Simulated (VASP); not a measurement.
# RbSrCO3F: molecular dynamics, part 4 of 4

How do the atoms of RbSrCO3F move at these temperatures? The start is a cell from a database of measured crystal structures.

VASP 6.6.1; LDA; plane waves and PAW (Sr_sv, Rb_pv, F, O, C).

So far. Step 2 (Relax the host): The run ended after 9 ionic steps, 0.069 eV below its first step, once forces and stress met EDIFFG = -0.02. Step 3 (Relax the host again, on a new basis): The start already met the threshold, so nothing moved.

### 4. Molecular dynamics (continued)

Rows from the run:

```csv
time (fs),T (K),potential (meV/atom),conserved (meV/atom)
1.0,700,0.0,0.00
24.0,455,33.3,0.03
48.0,410,50.8,-0.04
71.0,508,62.4,-0.08
94.0,760,76.2,-0.24
117.0,974,110.0,-0.49
141.0,1118,146.8,-0.81
164.0,1032,189.8,-0.82
187.0,1167,181.9,-0.91
210.0,966,178.6,-0.96
234.0,1025,113.4,-1.13
257.0,672,90.6,-1.19
280.0,425,80.2,-1.27
303.0,434,55.6,-1.34
327.0,414,43.5,-1.42
350.0,477,32.8,-1.47
```

Mean square displacement at the end: Sr 0.010 Å², Rb 0.022 Å², F 0.13 Å², O 0.044 Å², C 0.027 Å².

Positions (Å) and forces (eV/Å) at 350.0 fs:

```xyz
28
Lattice="-7.797 4.502 4.700 7.797 -4.502 4.700 2.599 4.502 -4.700" Properties=species:S:1:pos:R:3:forces:R:3 pbc="T T T"
Sr    0.071    3.051    2.328   -0.520   -0.645    0.368
Sr    7.831   -1.596    2.327   -0.039    0.424    0.592
Sr    2.641   -1.441    2.355   -0.482    0.025    0.688
Sr    2.683   -1.460    6.958   -0.434   -0.374    0.281
Rb    2.509    4.370    4.758    0.364    0.073   -0.038
Rb   -0.093    0.066    4.770    0.176   -0.481   -0.375
Rb   -2.590    4.652    0.004   -0.037   -0.246   -0.096
Rb   -2.604    4.370    4.672   -0.009   -0.146    0.061
F    -0.022    3.006    0.031   -0.019    0.069   -0.383
F    -0.041    2.630    4.740   -0.079    0.574   -0.353
F    -2.682    7.348    0.105    0.177    0.140   -1.056
F     2.464   -0.926    4.694    0.172   -0.196    0.092
O     1.488    0.863    2.398   -0.292    0.031   -0.027
O     1.544    0.809    7.349   -1.154   -0.210   -0.046
O    -1.177    5.376    2.472   -1.296   -1.899   -0.336
O     6.766    0.914    1.904   -0.633   -0.172    0.098
O     3.686    0.896    2.159    0.642    0.802    0.092
O    -4.045    5.299    2.477    0.733   -0.690    0.069
O     1.064    5.342    2.449    0.304   -0.349   -0.270
O     1.134    5.304   -2.431    0.301    1.064    0.111
O     2.489    2.857    2.349    1.387   -1.377    0.000
O     2.692    2.710   -2.418   -0.959    0.012    0.157
O     5.104   -1.749    2.567    0.999    0.103   -0.452
O    -2.556    2.806    2.200    0.825    1.200    0.243
C     2.581    1.537    2.313   -1.006    0.644   -0.214
C    -5.159    5.928    2.473    0.994    1.342   -0.167
C    -0.064    5.950    2.467    0.697    2.643    0.923
C    -2.515    1.546    2.116   -0.808   -2.375    0.030
```

This step gave:

```
electronic cycles                          : 1517
electrons                                  : 184
mean temperature over the second half      : 704.3 K
mean potential energy over the second half : -7.036 eV/atom
drift of conserved energy                  : -3.134 meV/atom/ps
```

The pair distribution g(r) has structure finer than the step of the table below, so its rows give means over 0.25 Å, whole bins alone (the curve runs from 0.0429 to 5.96 Å). Peaks (Å: height): O-O 2.271: 6.66, 2.957: 1.24, 5.186: 2.10; O-Sr 2.529: 6.77, 4.243: 1.61, 5.443: 2.04; O-Rb 2.786: 5.48, 4.500: 2.94; Sr-Sr 4.671: 3.21, 5.100: 5.16; Sr-Rb 3.643: 7.14, 3.900: 6.28.

Second half of the stage. Pair distribution g(r) against r; means over each step:

```
r (Å)    O-O     O-Sr     O-Rb  Sr-Sr   Sr-Rb  Rb-Rb
 1.75      0        0        0      0       0      0
 2.00  0.397  0.00510        0      0       0      0
 2.25   4.11    0.656  0.00436      0       0      0
 2.50  0.168     4.89    0.431      0       0      0
 2.75  0.595     3.80     3.84      0       0      0
 3.00   1.14    0.724     2.52      0       0      0
 3.25  0.598   0.0791    0.998      0   0.352      0
 3.50  0.208        0    0.545      0    3.08      0
 3.75  0.148   0.0194    0.231      0    5.86      0
 4.00  0.192    0.294    0.805      0    3.81      0
 4.25  0.656     1.28     1.31  0.186    1.04  0.208
 4.50   1.44    0.843     2.51  0.803   0.275   1.47
 4.75   1.05    0.985     1.57   2.19  0.0560   2.32
 5.00   1.61     1.26    0.351   2.50       0   2.83
 5.25   1.94     1.38    0.224   4.21       0   1.76
 5.50   1.23     1.50    0.449  0.944  0.0440   1.55
 5.75  0.751    0.645     1.11  0.111   0.154  0.600
```

Beyond half the shortest lattice vector, 3.5 Å, g(r) counts periodic images.

From every step, with the plain mean of all displacements taken off; figures from the saved frames alone differ a little. The mean square displacement by time:

```
time (fs)  Sr (Å²)  Rb (Å²)   F (Å²)  O (Å²)   C (Å²)
       10  0.00187  0.00327  0.00697  0.0085  0.00283
       20  0.00603   0.0124   0.0199  0.0252  0.00383
       30   0.0103    0.027   0.0293  0.0436    0.016
       40   0.0135   0.0454   0.0427  0.0593   0.0119
       50   0.0157   0.0674   0.0704  0.0643   0.0159
       60   0.0166     0.09    0.106  0.0644   0.0104
       70   0.0159    0.114    0.140  0.0614   0.0149
       80   0.0144    0.138    0.169  0.0670   0.0176
       90   0.0138    0.162    0.192  0.0751   0.0310
      100   0.0155    0.186    0.213  0.0937   0.0292
      110   0.0206    0.207    0.246   0.122   0.0454
      120   0.0271    0.227    0.295   0.150   0.0575
      130   0.0329    0.240    0.353   0.188    0.105
      140   0.0365    0.252    0.400   0.248   0.0747
      150   0.0405    0.263    0.422   0.307   0.0641
      160   0.0463    0.273    0.411   0.342   0.0742
      170   0.0533    0.282    0.378   0.364   0.0886
      180   0.0619    0.288    0.329   0.368   0.0787
      190   0.0690    0.289    0.294   0.350   0.0532
      200   0.0739    0.287    0.292   0.317   0.0603
      210   0.0751    0.278    0.301   0.262   0.0835
      220   0.0737    0.264    0.291   0.211   0.0858
      230   0.0710    0.246    0.262   0.177   0.0789
      240   0.0689    0.228    0.239   0.145   0.0748
      250   0.0671    0.208    0.238   0.122   0.0904
      260   0.0638    0.185    0.255   0.110   0.0805
      270   0.0585    0.160    0.279   0.108   0.0645
      280   0.0512    0.133    0.295  0.0988   0.0642
      290   0.0435    0.107    0.294  0.0904    0.063
      300   0.0359   0.0820    0.278  0.0830    0.064
      310   0.0288   0.0605    0.256  0.0783   0.0472
      320   0.0225   0.0437    0.234  0.0714   0.0444
      330   0.0175   0.0318    0.207  0.0606   0.0425
      340   0.0136   0.0245    0.171  0.0519   0.0325
```

### 5. Summary of results

```json
{
  "stage 1 (nose, 700 to 700 K)": "mean temperature over the second half 704 K"
}
```

**Reading.** Over the second half of the last stage the temperature averages 704 K, against a target of 700 K at its end. The stage lasts 349 fs, and over its second half the mean square displacements average 0.052 Å² for Sr, 0.17 Å² for Rb, 0.26 Å² for F, 0.16 Å² for O and 0.064 Å² for C. In the last stage all atoms vibrate about fixed places. The run is short and the cell small, so averages carry sampling noise and a crystal can overheat past its melting point. The potential energy still drifts in the second half, so the averages are not those of equilibrium. Pair distances beyond half the cell's width count periodic images.

Run times and hardware (VASP, LDA, RbSrCO3F), all on 4 MPI ranks of AMD EPYC 7R43 (Zen 3), shared host:

| run | atoms | k-mesh | cutoff | runs | wall time |
| --- | --- | --- | --- | --- | --- |
| cell relaxation | 7 | 4×4×4 | 520 eV | 2 | 18 to 91 s each |
| dynamics of 350 steps | 28 | 1×1×1 | 340 eV | 1 | 14 min |

[Lines on the potential files, build, host, timing and source positions are cut from VASP's logs without a mark.]

[Logs are printed without paths, hosts, clocks, repeated set-up lines and the standing remarks that a program may print on its own settings, such as how far it seeks lower states.]

[Hosts, paths, dates, database ids (printed as entryN), source tags and the programs' standing remarks are cut or masked in the printed files.]

[Runs that stopped without an error message from VASP are left out.]
